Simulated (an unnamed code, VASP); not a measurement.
**SrVO3 in two plane-wave programs**

Wanted: the spread between two codes on one cell, functional and k mesh.

Method: plane waves, with VASP 6.6.1 beside it; single point at PBEsol and single point at PBEsol, DFT+U, in the unnamed code.

## (1) The structure

The structure is cubic, space group Pm-3m (No. 221). Conventional cell: a = 3.841 Å, b = 3.841 Å, c = 3.841 Å, α = 90.00°, β = 90.00°, γ = 90.00°. Nearest to Sr lie 12 O at 2.72 Å. V has 6 O at 1.92 Å nearest. Nearest to O lie 2 V at 1.92 Å and 4 Sr at 2.72 Å. Farther neighbours and most contacts between anions are not listed.

Structure file:

```cif
data_structure
_symmetry_space_group_name_H-M 'Pm-3m'
_symmetry_Int_Tables_number 221
_cell_length_a 3.8409
_cell_length_b 3.8409
_cell_length_c 3.8409
_cell_angle_alpha 90.000
_cell_angle_beta 90.000
_cell_angle_gamma 90.000
_cell_volume 56.66
loop_
_atom_site_label
_atom_site_type_symbol
_atom_site_symmetry_multiplicity
_atom_site_Wyckoff_symbol
_atom_site_fract_x
_atom_site_fract_y
_atom_site_fract_z
_atom_site_occupancy
Sr1 Sr 1 b 0.50000 0.50000 0.50000 1
V1 V 1 a 0.00000 0.00000 0.00000 1
O1 O 3 d 0.50000 0.00000 0.00000 1
```

## (2) VASP: single point, PBEsol

With cell and atoms fixed, the geometry can't cause a difference; cores, projectors, grids and the points listed under the comparison can.

Lines of VASP's logs that name or quote its potential files are left out.

File INCAR:

```
SYSTEM = SrVO3
PREC = Accurate
ENCUT = 480
EDIFF = 1E-06
NELM = 150
ISMEAR = 0
SIGMA = 0.05
LREAL = .FALSE.
ALGO = Normal
GGA = PS
NBANDS = 29
ISPIN = 2
MAGMOM = 0 2 0 0 0
LMAXMIX = 4
LORBIT = 11
LWAVE = .FALSE.
LCHARG = .FALSE.
AMIX = 0.2
BMIX = 1E-04
AMIX_MAG = 0.8
BMIX_MAG = 1E-04
NEDOS = 1200
```

File POSCAR:

```
SrVO3
1.0
    3.8408994000      0.0000000000      0.0000000000
    0.0000000000      3.8408994000      0.0000000000
    0.0000000000      0.0000000000      3.8408994000
Sr V O
1 1 3
Direct
    0.5000000000      0.5000000000      0.5000000000
    0.0000000000      0.0000000000      0.0000000000
    0.5000000000      0.0000000000      0.0000000000
    0.0000000000      0.5000000000      0.0000000000
    0.0000000000      0.0000000000      0.5000000000
```

File KPOINTS:

```
Automatic mesh
0
Gamma
5 5 5
0 0 0
```

Potentials, in the order of the species: Sr_sv, V_sv and O (PBE family, release 64).

Run with:

```console
$ mpirun -np 1 vasp_std
```

Numbers of over 12 decimals in the logs are rounded to 6 here.

What it wrote:

```text
[banner, memory and clock lines left out]
running    1 mpi-ranks, on    1 nodes
 distrk:  each k-point on    1 cores,    1 groups
 distr:  one band on    1 cores,    1 groups

 POSCAR found type information on POSCAR SrV O
 POSCAR found :  3 types and       5 ions
|                                                                             |
|               ----> ADVICE to this user running VASP <----                  |
|                                                                             |
|     You enforced a specific xc type in the INCAR file but a different       |
|     [... a line on the potential file left out ...]
|     I HOPE YOU KNOW WHAT YOU ARE DOING!                                     |
|                                                                             |

 LDA part: xc-table for (Slater+PW92), standard interpolation
 POSCAR, INCAR and KPOINTS ok, starting setup
 FFT: planning ... GRIDC
 FFT: planning ... GRID_SOFT
 FFT: planning ... GRID
 WAVECAR not read
 entering main loop
       N       E                     dE             d eps       ncg     rms          rms(c)
DAV:   1     0.368093107538E+03    0.36809E+03   -0.20711E+04  1160   0.137E+03
DAV:   2    -0.265946086924E+02   -0.39469E+03   -0.38194E+03  1340   0.404E+02
DAV:   3    -0.500981294210E+02   -0.23504E+02   -0.23316E+02  1416   0.102E+02
DAV:   4    -0.509115228218E+02   -0.81339E+00   -0.81143E+00  1852   0.136E+01
DAV:   5    -0.509199598192E+02   -0.84370E-02   -0.84356E-02  1394   0.122E+00    0.402E+01
DAV:   6    -0.419664681087E+02    0.89535E+01   -0.16081E+01  1403   0.360E+01    0.233E+01
DAV:   7    -0.416093614649E+02    0.35711E+00   -0.65153E+00  1461   0.175E+01    0.151E+01
DAV:   8    -0.422521639511E+02   -0.64280E+00   -0.67321E+00  1320   0.246E+01    0.169E+01
DAV:   9    -0.414802406332E+02    0.77192E+00   -0.10022E+00  1375   0.959E+00    0.370E+00
DAV:  10    -0.413368735393E+02    0.14337E+00   -0.41892E-01  1429   0.514E+00    0.875E-01
DAV:  11    -0.413377267234E+02   -0.85318E-03   -0.31863E-02  1372   0.119E+00    0.719E-01
DAV:  12    -0.413398041021E+02   -0.20774E-02   -0.34134E-03  1633   0.488E-01    0.585E-01
DAV:  13    -0.413368534549E+02    0.29506E-02   -0.93123E-03  1511   0.812E-01    0.276E-01
DAV:  14    -0.413369623123E+02   -0.10886E-03   -0.80089E-04  1441   0.169E-01    0.948E-02
DAV:  15    -0.413369287182E+02    0.33594E-04   -0.64308E-05  1393   0.635E-02    0.385E-02
DAV:  16    -0.413369188458E+02    0.98725E-05   -0.21751E-05  1481   0.287E-02    0.169E-02
DAV:  17    -0.413369158672E+02    0.29785E-05   -0.14857E-05  1359   0.347E-02    0.131E-02
DAV:  18    -0.413369157771E+02    0.90112E-07   -0.17931E-06   891   0.125E-02
   1 F= -.41336916E+02 E0= -.41335035E+02  d E =-.376181E-02  mag=     0.7600
```

OUTCAR, selected parts (step 2):

```text
ion  position               nearest neighbor table
   1  0.500  0.500  0.500-   3 2.72   4 2.72   5 2.72   3 2.72   4 2.72   3 2.72   5 2.72   3 2.72
                             4 2.72   5 2.72   4 2.72   5 2.72   2 3.33   2 3.33   2 3.33   2 3.33
   2  0.000  0.000  0.000-   3 1.92   4 1.92   5 1.92   5 1.92   4 1.92   3 1.92   1 3.33   1 3.33
                             1 3.33   1 3.33   1 3.33   1 3.33   1 3.33   1 3.33
   3  0.500  0.000  0.000-   2 1.92   2 1.92   1 2.72   1 2.72   1 2.72   1 2.72
   4  0.000  0.500  0.000-   2 1.92   2 1.92   1 2.72   1 2.72   1 2.72   1 2.72
   5  0.000  0.000  0.500-   2 1.92   2 1.92   1 2.72   1 2.72   1 2.72   1 2.72

  LATTYP: Found a simple cubic cell.
 ALAT       =     3.8408994000

 Subroutine GETGRP returns: Found 48 space group operations
 (whereof 48 operations were pure point group operations)

The static configuration has the point symmetry O_h .

 Found     10 irreducible k-points:

   k-points           NKPTS =     10   k-points in BZ     NKDIM =     10   number of bands    NBANDS=     29

   dimension x,y,z NGX =    28 NGY =   28 NGZ =   28
   dimension x,y,z NGXF=    56 NGYF=   56 NGZF=   56

   ENCUT  =  480.0 eV  35.28 Ry    5.94 a.u.   6.86  6.86  6.86*2*pi/ulx,y,z

   NELECT =      41.0000    total number of electrons

 k-points in reciprocal lattice and weights: Automatic mesh
   0.00000000  0.00000000  0.00000000       0.008
   0.20000000  0.00000000  0.00000000       0.048
   0.40000000  0.00000000  0.00000000       0.048
   0.20000000  0.20000000  0.00000000       0.096
   0.40000000  0.20000000  0.00000000       0.192
   0.40000000  0.40000000  0.00000000       0.096
   0.20000000  0.20000000  0.20000000       0.064
   0.40000000  0.20000000  0.20000000       0.192
   0.40000000  0.40000000  0.20000000       0.192
   0.40000000  0.40000000  0.40000000       0.064

 average (electrostatic) potential at core
       1 -33.9207       2 -75.8131       3 -69.5695       4 -69.5695       5 -69.5695

 E-fermi :   6.0810

 spin component 1
 k-point     1 :       0.0000    0.0000    0.0000
  band No.  band energies     occupation
    ...
     19       3.7472      1.00000
     20       3.7472      1.00000
     21       4.7977      1.00000
     22       4.7977      1.00000
     23       4.7977      1.00000
     24       7.2038      0.00000
     25       7.2038      0.00000
     26       9.5982      0.00000
     27       9.5982      0.00000
     28      10.7061      0.00000
    ...

 k-point     2 :       0.2000    0.0000    0.0000
  band No.  band energies     occupation
    ...
     19       3.4979      1.00000
     20       3.4979      1.00000
     21       4.8373      1.00000
     22       5.7046      1.00000
     23       5.7046      1.00000
     24       7.2118      0.00000
     25       8.2816      0.00000
     26      10.2685      0.00000
     27      10.2992      0.00000
     28      11.6330      0.00000
    ...

 k-point     3 :       0.4000    0.0000    0.0000
  band No.  band energies     occupation
    ...
     17       1.6680      1.00000
     18       2.0780      1.00000
     19       3.3161      1.00000
     20       3.3161      1.00000
     21       4.9032      1.00000
     22       6.6815      0.00000
     23       6.6815      0.00000
     24       7.2200      0.00000
     25       9.3983      0.00000
     26      11.4419      0.00000
    ...

 k-point     4 :       0.2000    0.2000    0.0000
  band No.  band energies     occupation
    ...
     19       3.0236      1.00000
     20       3.2400      1.00000
     21       5.6395      1.00000
     22       5.7760      1.00000
     23       5.9742      0.99873
     24       7.7307      0.00000
     25       8.9164      0.00000
     26      10.7821      0.00000
     27      10.9441      0.00000
     28      12.0733      0.00000
    ...

 k-point     5 :       0.4000    0.2000    0.0000
  band No.  band energies     occupation
    ...
     17       2.0928      1.00000
     18       2.7050      1.00000
     19       2.7120      1.00000
     20       3.1769      1.00000
     21       5.7193      1.00000
     22       6.6690      0.00000
     23       6.6916      0.00000
     24       7.8633      0.00000
     25       9.9969      0.00000
     26      11.7599      0.00000
    ...

 k-point     6 :       0.4000    0.4000    0.0000
  band No.  band energies     occupation
    ...
     16       1.0552      1.00000
     17       2.1544      1.00000
     18       2.3711      1.00000
     19       2.5352      1.00000
     20       3.8868      1.00000
     21       6.6323      0.00000
     22       6.6733      0.00000
     23       6.9693      0.00000
     24       8.1969      0.00000
     25      11.1153      0.00000
    ...

  Total       -1.2158116     -1.2158116     -1.2158116     -0.0000000     -0.0000000     -0.0000000
  in kB      -34.3777983    -34.3777983    -34.3777983     -0.0000000     -0.0000000     -0.0000000
  external PRESSURE =     -34.3777983 kB  Pullay stress =       0.0000000 kB

  energy-cutoff  :      480.00
  volume of cell :       56.66
      direct lattice vectors                 reciprocal lattice vectors
     3.840899400  0.000000000  0.000000000     0.260355686  0.000000000  0.000000000
     0.000000000  3.840899400  0.000000000     0.000000000  0.260355686  0.000000000
     0.000000000  0.000000000  3.840899400     0.000000000  0.000000000  0.260355686

 POSITION                                       TOTAL-FORCE (eV/Angst)
 -----------------------------------------------------------------------------------
      1.92045      1.92045      1.92045         0.000000      0.000000      0.000000
      0.00000      0.00000      0.00000         0.000000      0.000000      0.000000
      1.92045      0.00000      0.00000         0.000000      0.000000      0.000000
      0.00000      1.92045      0.00000         0.000000      0.000000      0.000000
      0.00000      0.00000      1.92045         0.000000      0.000000      0.000000
 -----------------------------------------------------------------------------------
    total drift:                                0.000000      0.000000     -0.000000

  FREE ENERGIE OF THE ION-ELECTRON SYSTEM (eV)
  ---------------------------------------------------
  free  energy   TOTEN  =       -41.3369157771 eV

  energy  without entropy=      -41.3331539657  energy(sigma->0) =      -41.33503487

 total charge
# of ion       s       p       d       tot
------------------------------------------
    1        1.998   5.765   0.223   7.987
    2        2.289   6.358   2.961  11.608
    3        1.563   3.464   0.000   5.028
    4        1.563   3.464   0.000   5.028
    5        1.563   3.464   0.000   5.028
--------------------------------------------------
tot          8.977  22.516   3.184  34.678

 magnetization (x)
# of ion       s       p       d       tot
------------------------------------------
    1        0.000  -0.001   0.003   0.002
    2        0.004   0.005   0.692   0.702
    3       -0.001  -0.002   0.000  -0.002
    4       -0.001  -0.002   0.000  -0.002
    5       -0.001  -0.002   0.000  -0.002
--------------------------------------------------
tot          0.002  -0.000   0.695   0.697

[... 6 further parts left out ...]
```

Oxides and halides of V are often magnetic insulators, and a metal at this level, without U or exact exchange, may be an artefact.

## (3) the unnamed code: single point, PBEsol

The unnamed code runs on its default PAW (the set named soft_2) files.

The same cell, functional, mesh and smearing now go to the unnamed code, which takes its cutoff from its data sets.

File input.yaml:

```yaml
crystal:
  lattice:
    - [3.8408994, 0.0, 0.0]
    - [0.0, 3.8408994, 0.0]
    - [0.0, 0.0, 3.8408994]
  atoms:
    - { symbol: Sr, position: [0.5, 0.5, 0.5] }
    - { symbol: V, position: [0.0, 0.0, 0.0], spin: 2.0 }
    - { symbol: O, position: [0.5, 0.0, 0.0] }
    - { symbol: O, position: [0.0, 0.5, 0.0] }
    - { symbol: O, position: [0.0, 0.0, 0.5] }
hamiltonian:
  xc: pbesol
  pseudopotentials: { kind: paw }
magnetization:
  spin_polarized: true
kpoints:
  mp_grid: { grid: [5, 5, 5] }
scf:
  occupations: { method: gaussian, width: 0.05 }
  n_extra_bands: 5
output:
  forces: true
  stress: true
  eigenvalues: true
  write_density: true
  write_potential: true
  elf: true
  volumetric_format: npy
```

Run with:

```console
$ dft run input.yaml --threads 2 --pin off --max-ram 4608MiB --backend cpu --events-out ev --progress --plain --runs-dir out
```

What it wrote:

```text
Warning: the band count 26 (scf.n_extra_bands) hosts the net moment |M| = 2.0000 μB (N_el = 41) but caps the reachable moment at 2·n_bands − N_el = 11.0000 μB, below the 27 bands that the automatic rule leaves for it — a moment growing past the seed, or the majority channel's smearing tail, pins there with fewer empty majority states than that count leaves; raise or omit scf.n_extra_bands unless the cap is intended
scf.n_extra_bands = 5 over 21 filled bands (N_el = 41.0): the run solves 26 bands
Engine: dft, aarch64-unknown-linux-gnu
Pseudopotentials: kind: paw
Pseudopotential: Sr, paw, valence charge 10, recommended cutoff 420 eV (normal), Sr.paw
Pseudopotential: V, paw, valence charge 13, recommended cutoff 420 eV (normal), V.paw
Pseudopotential: O, paw, valence charge 6, recommended cutoff 420 eV (normal), O.paw
Functional definition: PBEsol
  exchange = pbesol_x
  correlation = pbesol_c
Crystal: 5 atoms, lattice volume = 56.663 Å³
Basis set: ecut = 420 eV, 1141 PW (Γ), exchange–correlation on 54×54×54 points (8 copies of the dense FFT grid, shifted against one another)
Bands: 26, of which v1, the nominal top of the filled ones, is band 21 counted from 1 (20 counted from 0)
Symmetry: 48 space group operations
Space group: Pm-3m (ITA 221), of the structure as read, at distance tolerance 3.8e-5 Å
Magnetic group: BNS 221.92 (UNI 1594), of the structure as read, at distance tolerance 3.8e-5 Å
k-points: 10 of 125
Non-local potential: Sr, projectors of the file, l = 0: 3, l = 1: 2, l = 2: 2
Non-local potential: V, projectors of the file, l = 0: 3, l = 1: 2, l = 2: 3, l = 3: 1
Non-local potential: O, projectors of the file, l = 0: 2, l = 1: 2, l = 2: 1
PAW form: soft (Blöchl's): semilocal exchange-correlation on the pseudo side does not see the compensation charge
PAW frozen core: Sr, regenerated for the run's functional, and the local potential with it (the file was generated under x = pbe(κ = 0.804, μ = 0.219515), c = pbe(β = 0.066725))
PAW frozen core: V, regenerated for the run's functional, and the local potential with it (the file was generated under x = pbe(κ = 0.804, μ = 0.219515), c = pbe(β = 0.066725))
PAW frozen core: O, regenerated for the run's functional, and the local potential with it (the file was generated under x = pbe(κ = 0.804, μ = 0.219515), c = pbe(β = 0.066725))
PAW one-centre angular grid: Sr, 110 points (default); XC on 64 Gauss nodes
PAW one-centre angular grid: V, 590 points (default); XC on 64 Gauss nodes
PAW one-centre angular grid: O, 110 points (default); XC on 64 Gauss nodes
Initial density: superposition of atomic densities (chi_scale 0.1, normalization cell, long waves kept (reshape's long-wave potential 0.00 eV rms))
Starting moments: Σ|m| = 2 μB on 1 of 5 sites
Initial wavefunctions: pseudopotential atomic-orbital guess
Functional: x = pbesol(κ = 0.804, μ = 0.123457), c = pbesol(β = 0.046)
SCF iter   1: F=—  HF=-8067.851786 eV  |F-HF|=—  |Δ(HF+E_count)|=         —  Δρ=6.11e-2 (↑6.11e-2 ↓3.91e-2)  dr2=1.72e0  dr2_m=9.61e-1  M=0.760 μB ∫|m|=0.811 μB  β_m=0.30  ethr=3.10e-3  ⟨swp⟩=6.8  Hψ=2431  notcnv=0
Mixer restart at iter 1: flushing history
preconditioner: auto → Resta (q_TF=auto, 2.585 Å⁻¹)  ε∞=5.5  [insulator: Δε(μ)=0.082 eV  Ē_g=12.972 eV  σ=0.050 eV  W_gap=0.73  n_scr=18 (ndim 8)  ℏωp=27.5 eV  f_vac=0.000  D(μ)=1.65/eV (n_scr^D=6)  ε∞_Penn≈5.5]
spin=Collinear: Resta preconditioning applied to the charge; magnetization (m = ρ↑ − ρ↓) channel mixes plain (no charge-response kernel on spin).
SCF iter   2: F=—  HF=-8066.959716 eV  |F-HF|=—  |Δ(HF+E_count)|=   8.92e-1  Δρ=3.85e-2 (↑3.85e-2 ↓3.03e-2)  dr2=7.47e-1  dr2_m=4.49e-1  M=0.760 μB ∫|m|=0.814 μB  β_m=0.58  ethr=3.10e-3  ⟨swp⟩=2.0  Hψ=767  notcnv=0  defer=21
SCF iter   3: F=—  HF=-8066.619310 eV  |F-HF|=—  |Δ(HF+E_count)|=   3.40e-1  Δρ=7.63e-3 (↑4.26e-3 ↓7.63e-3)  dr2=5.63e-2  dr2_m=7.45e-3  M=0.760 μB ∫|m|=0.797 μB  β_m=0.74  ethr=1.82e-3  ⟨swp⟩=2.4  Hψ=984  notcnv=0  defer=21
SCF iter   4: F=—  HF=-8066.655567 eV  |F-HF|=—  |Δ(HF+E_count)|=   3.63e-2  Δρ=1.76e-3 (↑1.51e-3 ↓1.76e-3)  dr2=5.83e-3  dr2_m=9.21e-5  M=0.760 μB ∫|m|=0.787 μB  β_m=0.87  ethr=1.37e-4  ⟨swp⟩=2.1  Hψ=984  notcnv=0  defer=21
SCF iter   5: F=—  HF=-8066.655827 eV  |F-HF|=—  |Δ(HF+E_count)|=   2.60e-4  Δρ=1.31e-3 (↑1.31e-3 ↓1.25e-3)  dr2=3.04e-3  dr2_m=8.02e-7  M=0.760 μB ∫|m|=0.785 μB  β_m=0.75  ethr=1.42e-5  ⟨swp⟩=2.1  Hψ=931  notcnv=0  defer=21
SCF iter   6: F=—  HF=-8066.655936 eV  |F-HF|=—  |Δ(HF+E_count)|=   1.09e-4  Δρ=2.28e-4 (↑2.17e-4 ↓2.28e-4)  dr2=8.28e-5  dr2_m=4.08e-7  M=0.760 μB ∫|m|=0.785 μB  β_m=0.88  ethr=7.41e-6  ⟨swp⟩=2.0  Hψ=861  notcnv=0  defer=21
SCF iter   7: F=—  HF=-8066.655370 eV  |F-HF|=—  |Δ(HF+E_count)|=   5.66e-4  Δρ=5.78e-5 (↑4.56e-5 ↓5.78e-5)  dr2=6.30e-6  dr2_m=4.93e-8  M=0.760 μB ∫|m|=0.785 μB  β_m=0.94  ethr=2.02e-7  ⟨swp⟩=2.4  Hψ=871  notcnv=0  defer=21
SCF iter   8: F=—  HF=-8066.655373 eV  |F-HF|=—  |Δ(HF+E_count)|=   3.08e-6  Δρ=4.41e-5 (↑4.41e-5 ↓3.66e-5)  dr2=3.58e-6  dr2_m=9.24e-9  M=0.760 μB ∫|m|=0.785 μB  β_m=0.97  ethr=1.54e-8  ⟨swp⟩=2.0  Hψ=921  notcnv=0  defer=21
SCF iter   9: F=—  HF=-8066.655373 eV  |F-HF|=—  |Δ(HF+E_count)|=   1.24e-7  Δρ=1.33e-5 (↑1.33e-5 ↓8.60e-6)  dr2=2.29e-7  dr2_m=5.68e-9  M=0.760 μB ∫|m|=0.785 μB  β_m=0.98  ethr=8.74e-9  ⟨swp⟩=2.4  Hψ=825  notcnv=0  defer=21
SCF iter  10: F=—  HF=-8066.655373 eV  |F-HF|=—  |Δ(HF+E_count)|=   5.83e-8  Δρ=3.88e-6 (↑3.88e-6 ↓2.57e-6)  dr2=2.04e-8  dr2_m=4.35e-10  M=0.760 μB ∫|m|=0.785 μB  β_m=0.99  ethr=5.58e-10  ⟨swp⟩=2.7  Hψ=872  notcnv=0  defer=21
SCF iter  11: F=-8066.655373 eV  HF=-8066.655373 eV  |F-HF|=2.18e-9  |Δ(HF+E_count)|=   3.60e-9  Δρ=1.10e-6 (↑1.10e-6 ↓8.92e-7)  dr2=2.45e-9  dr2_m=9.78e-12  M=0.760 μB ∫|m|=0.785 μB  ethr=4.98e-11  ⟨swp⟩=11.0  Hψ=3464  notcnv=0
SCF 1 converged in 11 iterations: F = -8066.655373 eV  dr2 = 2.45e-9
  greatest PAW one-centre occupation: 1.000 electrons in one spin orbital (limit 2), on the V atom at site 1 (counted from 0), in its partial waves of l = 0
SCF converged after 11 iterations
Magnetization: 0.7600 μB (20.8800 up, 20.1200 down)
Absolute magnetization: 0.7868 μB (∫|ρ↑−ρ↓|, with the PAW one-centre terms)
Spin contamination: 0.0063 ħ² per cell (⟨S²⟩ above its minimum at these occupations)
Per-site moments (μB) at R_I (Å): [(0.00184246, 1.120319), (0.563907, 0.79218550125), (0.000973663, 0.79218550125), (0.000973663, 0.79218550125), (0.000973663, 0.79218550125)]
Free energy (F): -8066.655373 eV
Harris-Foulkes:  -8066.655373 eV  (|F-HF|=2.18e-9)
Internal energy: -8066.651586 eV  (E = F + TS)
E sigma→0 (E₀):  -8066.653480 eV
Entropy (-TS):   -0.003787 eV (-0.757 meV/atom)
Fermi energy:    12.304847 eV
--- Per-component energies (eV) ---
  E_band       = -224.018141
  E_kinetic    = 1107.661401
  E_local      = -2636.114242  (includes V_loc(G=0)·N_el)
  E_nonlocal   = 299.125150
  E_hartree    = 977.944204
  E_xc         = -522.241536
  E_vxc        = -610.330053  (∫ρ·V_xc dr)
  E_paw        = -4184.366544  (= ΣΔE_a)
  E_vpaw       = -340.255016  (= ΣTr[D̂ρ^β])
  E_aug_tail   = 0.007620  (compensation charges beyond the density's cutoff)
  E_ewald      = -3109.057530
  E_core_change = 0.389890  (= ΣΔE_core)
  E_smearing   = -0.003787  (= −TS)
  E_closure    = 0.000000  (closes the sum)
  Σ components = -8066.655373   (vs F -8066.655373, Δ=0.00e0)
--- Forces (eV/Å), atoms counted from 1 ---
  atom   1  Sr     0.00000000     0.00000000     0.00000000
  atom   2  V     -0.00000000     0.00000000    -0.00000000
  atom   3  O     -0.00000000    -0.00000000     0.00000000
  atom   4  O      0.00000000    -0.00000000     0.00000000
  atom   5  O      0.00000000     0.00000000     0.00000000
  max |Σ_I F_I| component: 3.88e-29 eV/Å
--- Stress (GPa, compression-positive) ---
       -3.802370      -0.000000       0.000000
        0.000000      -3.802370       0.000000
       -0.000000       0.000000      -3.802370
  P = ⅓ Tr σ = -3.8024 GPa (-38.024 kbar)
--- Band table (eV; the first three rows and the last of 20) ---
  k-point 0 ↑: bands = [... 17 lower, 9.9695, 9.9695, 9.9695, 11.0242, 11.0242, 11.0242, 13.4655, 13.4655, ... 1 higher]
  k-point 1 ↑: bands = [... 17 lower, 8.9234, 9.7196, 9.7196, 11.0625, 11.9276, 11.9276, 13.4731, 14.5383, ... 1 higher]
  k-point 2 ↑: bands = [... 17 lower, 8.3001, 9.5385, 9.5385, 11.1260, 12.9019, 12.9019, 13.4809, 15.6501, ... 1 higher]
  k-point 9 ↓: bands = [... 17 lower, 10.0632, 10.0632, 10.2279, 14.1139, 14.1340, 14.1340, 17.5719, 17.5719, ... 1 higher]
```

Wall time 1.7 s (2 threads of Arm Neoverse V2, shared host); peak memory 0.33 GiB; 3.1 s of CPU time.

The run ends at a pressure of -3.80 GPa.

(Continued in part 2 of 2.)

[Lines on the potential files, build, host, timing and source positions are cut from VASP's logs without a mark.]

[Logs are printed without paths, hosts, clocks, repeated set-up lines and the standing remarks that a program may print on its own settings, such as how far it seeks lower states.]

[Hosts, paths, dates, database ids (printed as entryN), source tags and the programs' standing remarks are cut or masked in the printed files.]
